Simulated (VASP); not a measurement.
# A VASP study of Sr2CuO3 (PBEsol): structure first, properties next, part 3 of 4

What structure and properties does PBEsol give Sr2CuO3, and how near are they to the measured ones? Left out of this account: 7 further runs (self-consistent run: a volume scan without its fit; self-consistent run: a spoilt try). The start is a cell from a database of measured crystal structures.

VASP 6.6.1; PBEsol, no spin polarisation; plane waves and PAW (Sr_sv, Cu, O).

Still holding for the runs below: This run has no spin polarisation, although Cu can carry a moment. Its electron count is odd, so without a moment it is a metal by construction. Oxides and halides of Cu are often magnetic insulators, and a metal at this level, without U or exact exchange, may be an artefact.

So far. Step 2 (Full relaxation (PBEsol)): It ends with a largest force of 0.006 eV/Å and a pressure of -0.01 GPa. The volume lies -0.9 % from that of the database's start, which holds the thermal and zero-point expansion of its experiment. Step 3 (Single point with fields (PBEsol)): In this run the pressure is -0.02 GPa, small enough to go on. The relaxed cell has a, b, c = 3.493, 3.916, 12.527 Å (conventional setting).

### 4. Bands along the symmetry lines (PBEsol)

Levels along the symmetry lines show where the bands peak and cross; KPOINTS_OPT computes them in the converged potential.

Input file INCAR:

```
SYSTEM = Sr2CuO3
PREC = Accurate
ENCUT = 520
EDIFF = 1E-06
NELM = 100
ISMEAR = 0
SIGMA = 0.05
LREAL = .FALSE.
ALGO = Normal
GGA = PS
NBANDS = 40
LORBIT = 11
LWAVE = .FALSE.
LCHARG = .FALSE.
KPAR = 4
```

Input file POSCAR:

```
Sr2CuO3
1.0
   -1.7463273661      1.9581086673      6.2635920265
    1.7463273661     -1.9581086673      6.2635920265
    1.7463273661      1.9581086673     -6.2635920265
Sr Cu O
2 1 3
Direct
    0.1467921072      0.6467921072      0.5000000000
    0.8532078928      0.3532078928      0.5000000000
    0.5000000000      0.0000000000      0.5000000000
    0.3454725049      0.8454725049      0.5000000000
    0.6545274951      0.1545274951      0.5000000000
    0.0000000000      0.0000000000      0.0000000000
```

Input file KPOINTS:

```
Automatic mesh
0
Gamma
9 9 9
0 0 0
```

Input file KPOINTS_OPT:

```
Line mode
16
Line-mode
Reciprocal
  0.00000000   0.00000000   0.00000000 GAMMA
 -0.26943320   0.26943320   0.26943320 X

 -0.26943320   0.26943320   0.26943320 X
 -0.49500077   0.49500077   0.04386563 L

 -0.49500077   0.49500077   0.04386563 L
 -0.50000000   0.50000000   0.00000000 T

 -0.50000000   0.50000000   0.00000000 T
 -0.75000000   0.25000000   0.25000000 W

 -0.75000000   0.25000000   0.25000000 W
 -0.50000000   0.00000000   0.50000000 R

 -0.50000000   0.00000000   0.50000000 R
 -0.73056680  -0.26943320   0.73056680 X1

 -0.73056680  -0.26943320   0.73056680 X1
 -0.50000000  -0.50000000   0.50000000 Z

 -0.50000000  -0.50000000   0.50000000 Z
  0.00000000   0.00000000   0.00000000 GAMMA

  0.00000000   0.00000000   0.00000000 GAMMA
 -0.27443243   0.27443243  -0.27443243 Y

 -0.27443243   0.27443243  -0.27443243 Y
 -0.50000000   0.00000000   0.00000000 S

 -0.50000000   0.00000000   0.00000000 S
 -0.75000000   0.25000000   0.25000000 W

 -0.50499923   0.50499923  -0.04386563 L1
 -0.27443243   0.27443243  -0.27443243 Y

 -0.72556757  -0.27443243   0.27443243 Y1
 -0.50000000  -0.50000000   0.50000000 Z
```

The projector-augmented-wave data sets are Sr_sv, Cu and O (PBE family, release 64).

On the command line:

```
mpirun -np 4 vasp_std
```

What it wrote:

```text
[banner, memory and clock lines left out]
running    4 mpi-ranks, on    1 nodes
 distrk:  each k-point on    1 cores,    4 groups
 distr:  one band on    1 cores,    1 groups

 POSCAR found type information on POSCAR SrCuO
 POSCAR found :  3 types and       6 ions
 [... a notice as in an earlier step ...]

 LDA part: xc-table for (Slater+PW92), standard interpolation
 POSCAR, INCAR and KPOINTS ok, starting setup
 FFT: planning ... GRIDC
 FFT: planning ... GRID_SOFT
 FFT: planning ... GRID
 WAVECAR not read
 entering main loop
       N       E                     dE             d eps       ncg     rms          rms(c)
DAV:   1     0.429764674709E+03    0.42976E+03   -0.22065E+04 10136   0.136E+03
DAV:   2     0.218074717469E+01   -0.42758E+03   -0.38353E+03 11056   0.362E+02
DAV:   3    -0.438333958710E+02   -0.46014E+02   -0.43924E+02 14192   0.113E+02
DAV:   4    -0.456700709928E+02   -0.18367E+01   -0.18109E+01 15424   0.200E+01
DAV:   5    -0.457326207861E+02   -0.62550E-01   -0.62511E-01 13144   0.307E+00    0.358E+01
DAV:   6    -0.466880443821E+02   -0.95542E+00   -0.91136E+01 13104   0.131E+02    0.283E+01
DAV:   7    -0.367454773590E+02    0.99426E+01   -0.26636E+01 14200   0.821E+01    0.167E+01
DAV:   8    -0.381529445170E+02   -0.14075E+01   -0.10003E+01 13256   0.797E+01    0.112E+01
DAV:   9    -0.365311753582E+02    0.16218E+01   -0.68352E+00 13424   0.445E+01    0.216E+00
DAV:  10    -0.365099500003E+02    0.21225E-01   -0.53252E-01 15504   0.698E+00    0.731E-01
DAV:  11    -0.365081545004E+02    0.17955E-02   -0.21535E-02 16048   0.119E+00    0.607E-01
DAV:  12    -0.365050969515E+02    0.30575E-02   -0.54688E-03 15680   0.245E+00    0.212E-01
DAV:  13    -0.365049461756E+02    0.15078E-03   -0.16586E-03 14432   0.263E-01    0.168E-01
DAV:  14    -0.365049459130E+02    0.26253E-06   -0.15306E-04 14616   0.119E-01    0.130E-01
DAV:  15    -0.365049391256E+02    0.67875E-05   -0.20426E-05 17104   0.874E-02    0.771E-02
DAV:  16    -0.365049122703E+02    0.26855E-04   -0.62646E-05 13000   0.225E-01    0.267E-02
DAV:  17    -0.365049120640E+02    0.20629E-06   -0.13140E-05 12824   0.220E-02    0.174E-02
DAV:  18    -0.365049119691E+02    0.94903E-07   -0.38168E-07  7312   0.746E-03
   1 F= -.36504912E+02 E0= -.36503112E+02  d E =-.360024E-02
 Start KPOINTS_OPT (optional k-point list driver)
k-point batch [1-125\208]
       N       E                     dE             ncg
DAV:   1     0.153978428398E+05   -0.15233E+06    10168
DAV:   2    -0.346554433191E+05   -0.50053E+05    10904
DAV:   3    -0.403825727010E+05   -0.57271E+04    13864
DAV:   4    -0.406313678816E+05   -0.24880E+03    15040
DAV:   5    -0.406389764250E+05   -0.76085E+01    13528
DAV:   6    -0.406391259609E+05   -0.14954E+00    15056
DAV:   7    -0.406391292993E+05   -0.33384E-02    13312
DAV:   8    -0.406391293369E+05   -0.37561E-04    11832
DAV:   9    -0.406391293380E+05   -0.11072E-05     8064
DAV:  10    -0.406391293384E+05   -0.39420E-06     7832
k-point batch [126-208\208]
       N       E                     dE             ncg
DAV:   1     0.493758646735E+05   -0.82115E+05     6768
DAV:   2     0.158754678681E+05   -0.33500E+05     7272
DAV:   3     0.119670351980E+05   -0.39084E+04     9360
DAV:   4     0.117864656644E+05   -0.18057E+03    10376
DAV:   5     0.117825327617E+05   -0.39329E+01     8632
DAV:   6     0.117824402940E+05   -0.92468E-01    10192
DAV:   7     0.117824381356E+05   -0.21585E-02     8648
DAV:   8     0.117824381170E+05   -0.18602E-04     7768
DAV:   9     0.117824381163E+05   -0.63076E-06     5128
```

It took 16 min on 4 MPI ranks of AMD EPYC 7R43, shared host; peak memory 2.9 GiB.

From OUTCAR (step 4):

```text
The static configuration has the point symmetry D_2h.

 Found    125 irreducible k-points:

   k-points           NKPTS =    125   k-points in BZ     NKDIM =    125   number of bands    NBANDS=     40

   NELECT =      49.0000    total number of electrons

 E-fermi :   3.7312

 k-point     1 :       0.0000    0.0000    0.0000
  band No.  band energies     occupation
    ...
     21       1.9370      2.00000
     22       2.1345      2.00000
     23       2.2905      2.00000
     24       2.3018      2.00000
     25       2.4930      2.00000
     26       5.4254      0.00000
     27       6.9137      0.00000
     28       7.5921      0.00000
     29       9.3747      0.00000
     30       9.4041      0.00000
    ...

 k-point     2 :       0.1111    0.0000   -0.0000
  band No.  band energies     occupation
    ...
     21       1.7980      2.00000
     22       1.8846      2.00000
     23       2.2337      2.00000
     24       2.4573      2.00000
     25       2.8404      2.00000
     26       5.6508      0.00000
     27       7.0746      0.00000
     28       7.8581      0.00000
     29       9.3226      0.00000
     30       9.5545      0.00000
    ...

  Total        0.0321195     -0.0012497     -0.0175755      0.0000000      0.0000000      0.0000000
  in kB        0.6006661     -0.0233706     -0.3286801      0.0000000      0.0000000      0.0000000
  external PRESSURE =       0.0828718 kB  Pullay stress =       0.0000000 kB

 POSITION                                       TOTAL-FORCE (eV/Angst)
 -----------------------------------------------------------------------------------
      1.74633      0.00000      1.83889         0.000000      0.000000      0.006099
      0.00000      1.95811      4.42470         0.000000      0.000000     -0.006099
      0.00000      1.95811      0.00000        -0.000000     -0.000000      0.000000
      1.74633      0.00000      4.32780        -0.000000     -0.000000     -0.004672
      0.00000      1.95811      1.93579        -0.000000      0.000000      0.004672
      0.00000      0.00000      0.00000        -0.000000     -0.000000      0.000000
 -----------------------------------------------------------------------------------
    total drift:                                0.000000      0.000000     -0.000000

  FREE ENERGIE OF THE ION-ELECTRON SYSTEM (eV)
  ---------------------------------------------------
  free  energy   TOTEN  =       -36.5049119691 eV

  energy  without entropy=      -36.5013117305  energy(sigma->0) =      -36.50311185

 total charge
# of ion       s       p       d       tot
------------------------------------------
    1        2.011   5.779   0.265   8.055
    2        2.011   5.779   0.265   8.055
    3        0.425   0.438   9.116   9.979
    4        1.550   3.399   0.000   4.950
    5        1.550   3.399   0.000   4.950
    6        1.560   3.414   0.000   4.974
--------------------------------------------------
tot          9.108  22.209   9.646  40.963

[... 7 parts as in an earlier step ...]

[... 5 further parts left out ...]
```

Numbers from this step:

```yaml
scf_cycles: 18
bands: 40
fermi_energy: 3.731 eV
pressure: 0.008287 GPa
```

Electronic bands along the path, in eV, zero at the Fermi level; # counts the bands kept:

```
          point    #10    #11    #12    #13    #14   #15   #16   #17
              Γ  -1.79  -1.60  -1.44  -1.43  -1.24  1.69  3.18  3.86
0.47 of the way  -1.97  -1.88  -1.68  -1.67  -1.29  2.65  4.30  5.28
              X  -2.28  -1.91  -1.91  -1.78  -1.05  3.45  5.27  5.64
0.53 of the way  -2.03  -2.01  -1.68  -1.43   0.12  2.23  4.97  5.00
              L  -1.96  -1.47  -1.34  -1.21   0.89  1.24  4.50  5.03
0.53 of the way  -1.96  -1.45  -1.34  -1.20   0.92  1.16  4.47  5.04
              T  -1.96  -1.44  -1.34  -1.19   0.93  1.14  4.47  5.04
0.53 of the way  -1.84  -1.42  -1.40  -1.20   0.91  1.18  4.18  5.41
              W  -1.74  -1.48  -1.40  -1.20   0.90  1.22  4.03  5.66
0.53 of the way  -2.14  -1.82  -1.79  -1.44   0.06  2.29  4.70  5.24
              R  -2.28  -1.94  -1.81  -1.80  -1.07  3.45  5.41  5.54
0.53 of the way  -2.28  -1.93  -1.86  -1.79  -1.06  3.45  5.33  5.60
             X1  -2.28  -1.91  -1.91  -1.78  -1.05  3.45  5.27  5.64
0.47 of the way  -2.30  -2.13  -1.60  -1.53  -1.23  3.18  4.62  5.03
              Z  -1.96  -1.87  -1.43  -1.21  -1.09  2.32  3.91  3.94
0.53 of the way  -1.89  -1.76  -1.41  -1.30  -1.16  2.14  3.01  4.37
              Γ  -1.79  -1.60  -1.44  -1.43  -1.24  1.69  3.18  3.86
0.47 of the way  -1.77  -1.68  -1.57  -1.41   0.02  2.68  4.07  4.78
              Y  -1.90  -1.49  -1.31  -1.31   0.79  4.44  4.64  5.36
0.53 of the way  -1.93  -1.51  -1.29  -1.28   0.82  4.45  4.75  5.26
              S  -1.94  -1.52  -1.28  -1.27   0.83  4.46  4.77  5.23
0.47 of the way  -1.76  -1.52  -1.35  -1.33   0.86  2.92  4.73  5.30
              W  -1.74  -1.48  -1.40  -1.20   0.90  1.22  4.03  5.66
     jump to L1  -1.96  -1.47  -1.34  -1.21   0.89  1.24  4.50  5.03
0.47 of the way  -1.88  -1.42  -1.39  -1.31   0.85  2.79  4.82  5.13
              Y  -1.90  -1.49  -1.31  -1.31   0.79  4.44  4.64  5.36
```

Of the projections kept (Sr, Cu, O), the largest for each band there; the rest of the weight can lie on other orbitals:

```
point     #10      #11      #12      #13      #14      #15      #16      #17
    Γ  O 0.99   O 0.97   O 0.58  Cu 0.81   O 0.61  Cu 0.50  Sr 0.84  Sr 0.86
    X  O 0.89   O 0.64   O 0.49  Cu 0.61  Cu 0.73   O 0.51  Sr 0.69  Sr 0.61
    L  O 0.70  Cu 0.64   O 0.62  Cu 0.58  Cu 0.52  Sr 0.41  Sr 0.71  Sr 0.64
    T  O 0.70  Cu 0.65   O 0.64  Cu 0.58  Cu 0.52  Sr 0.47  Sr 0.70  Sr 0.65
    W  O 0.90   O 0.55  Cu 0.61  Cu 0.61  Cu 0.52  Sr 0.41  Sr 0.77  Sr 0.55
    R  O 0.90  Cu 0.73   O 0.91  Cu 0.61  Cu 0.74   O 0.53  Sr 0.66  Sr 0.66
```

There is no gap at this level.

Of the bands kept, 1 crosses the Fermi level on this path.

### 5. Density of states (PBEsol)

Here the states are counted by energy and projected on the atoms. The mesh is finer than in the run before.

Edit INCAR of step 4 so:

```diff
@@ -5,3 +5,3 @@
 NELM = 100
-ISMEAR = 0
+ISMEAR = -5
 SIGMA = 0.05
@@ -15 +15,2 @@
 KPAR = 4
+NEDOS = 2001
```

POSCAR is that of step 4.

Input file KPOINTS:

```
Automatic mesh
0
Gamma
13 13 13
0 0 0
```

On the command line:

```
mpirun -np 4 vasp_std
```

What it wrote:

```text
[... set-up lines as in an earlier step ...]
 entering main loop
       N       E                     dE             d eps       ncg     rms          rms(c)
DAV:   1     0.426255591042E+03    0.42626E+03   -0.22053E+04 27824   0.136E+03
DAV:   2     0.185963638976E+01   -0.42440E+03   -0.38104E+03 30224   0.362E+02
DAV:   3    -0.438781616589E+02   -0.45738E+02   -0.43660E+02 39168   0.113E+02
DAV:   4    -0.456676345495E+02   -0.17895E+01   -0.17645E+01 42112   0.198E+01
DAV:   5    -0.457281382837E+02   -0.60504E-01   -0.60412E-01 36616   0.299E+00    0.356E+01
DAV:   6    -0.463886588136E+02   -0.66052E+00   -0.88483E+01 36024   0.129E+02    0.283E+01
DAV:   7    -0.367311436856E+02    0.96575E+01   -0.26095E+01 39080   0.808E+01    0.167E+01
DAV:   8    -0.379904100666E+02   -0.12593E+01   -0.92328E+00 36728   0.760E+01    0.105E+01
DAV:   9    -0.365700428434E+02    0.14204E+01   -0.69645E+00 36488   0.454E+01    0.248E+00
DAV:  10    -0.365176711981E+02    0.52372E-01   -0.53636E-01 42984   0.971E+00    0.714E-01
DAV:  11    -0.365159760529E+02    0.16951E-02   -0.35857E-02 44512   0.170E+00    0.585E-01
DAV:  12    -0.365137264809E+02    0.22496E-02   -0.42520E-03 44176   0.202E+00    0.235E-01
DAV:  13    -0.365136630226E+02    0.63458E-04   -0.14480E-03 38864   0.244E-01    0.221E-01
DAV:  14    -0.365136917026E+02   -0.28680E-04   -0.12038E-04 40832   0.159E-01    0.173E-01
DAV:  15    -0.365136365103E+02    0.55192E-04   -0.91540E-05 38848   0.283E-01    0.900E-02
DAV:  16    -0.365136254078E+02    0.11103E-04   -0.40208E-05 42368   0.116E-01    0.426E-02
DAV:  17    -0.365136252562E+02    0.15159E-06   -0.66681E-06 36488   0.142E-02
   1 F= -.36513625E+02 E0= -.36513625E+02  d E =0.000000E+00
 -----------------------------------------------------------------------------
|                                                                             |
|           W    W    AA    RRRRR   N    N  II  N    N   GGGG   !!!           |
|           W    W   A  A   R    R  NN   N  II  NN   N  G    G  !!!           |
|           W    W  A    A  R    R  N N  N  II  N N  N  G       !!!           |
|           W WW W  AAAAAA  RRRRR   N  N N  II  N  N N  G  GGG   !            |
|           WW  WW  A    A  R   R   N   NN  II  N   NN  G    G                |
|           W    W  A    A  R    R  N    N  II  N    N   GGGG   !!!           |
|                                                                             |
|     Tetrahedron method does not include variations of the Fermi             |
|     occupations, so forces and stress will be inaccurate. We suggest        |
|     using a different smearing scheme ISMEAR = 1 or 2 for metals in         |
|     relaxations.                                                            |
|                                                                             |
 -----------------------------------------------------------------------------
```

Elapsed: 23 min, on 4 MPI ranks; peak memory 4.4 GiB; 1.6 h of CPU time.

From OUTCAR (step 5):

```text
   k-points           NKPTS =    343   k-points in BZ     NKDIM =    343   number of bands    NBANDS=     40

   NELECT =      49.0000    total number of electrons

 E-fermi :   3.8465

 k-point     1 :       0.0000    0.0000    0.0000
  band No.  band energies     occupation
    ...
     21       1.9369      2.00000
     22       2.1344      2.00000
     23       2.2906      2.00000
     24       2.3019      2.00000
     25       2.4933      2.00000
     26       5.4255      0.00000
     27       6.9134      0.00000
     28       7.5918      0.00000
     29       9.3745      0.00000
     30       9.4039      0.00000
    ...

  Total        0.0686829      0.0069141     -0.0243851     -0.0000000      0.0000000      0.0000000
  in kB        1.2844390      0.1293014     -0.4560262     -0.0000000      0.0000000      0.0000000
  external PRESSURE =       0.3192380 kB  Pullay stress =       0.0000000 kB

 POSITION                                       TOTAL-FORCE (eV/Angst)
 -----------------------------------------------------------------------------------
      1.74633      0.00000      1.83889         0.000000     -0.000000      0.008039
      0.00000      1.95811      4.42470        -0.000000     -0.000000     -0.008039
      0.00000      1.95811      0.00000         0.000000      0.000000     -0.000000
      1.74633      0.00000      4.32780         0.000000      0.000000      0.001051
      0.00000      1.95811      1.93579         0.000000      0.000000     -0.001051
      0.00000      0.00000      0.00000         0.000000      0.000000     -0.000000
 -----------------------------------------------------------------------------------
    total drift:                                0.000000      0.000000     -0.000000

  FREE ENERGIE OF THE ION-ELECTRON SYSTEM (eV)
  ---------------------------------------------------
  free  energy   TOTEN  =       -36.5136252562 eV

  energy  without entropy=      -36.5136252562  energy(sigma->0) =      -36.51362526

[... 6 parts as in an earlier step ...]

[... 10 further parts left out ...]
```

With tetrahedra the forces and stress of a metal are not exact derivatives of the energy.

This step gave:

* SCF cycles: 17
* irreducible k-points: 343
* free energy (TOTEN): -36.51 eV
* Fermi energy: 3.846 eV
* pressure: 0.03192 GPa
* DOS at the Fermi level: 0.7446 states/eV/cell

(Continued in part 4 of 4.)

[Lines on the potential files, build, host, timing and source positions are cut from VASP's logs without a mark.]

[Logs are printed without paths, hosts, clocks, repeated set-up lines and the standing remarks that a program may print on its own settings, such as how far it seeks lower states.]

[Hosts, paths, dates, database ids (printed as entryN), source tags and the programs' standing remarks are cut or masked in the printed files.]

[A measured line is paired with the nearest computed mode of its activity, which favours agreement.]

[In band tables of VASP the shares of atoms and orbitals are scaled to a sum of 1 inside the atoms' spheres.]
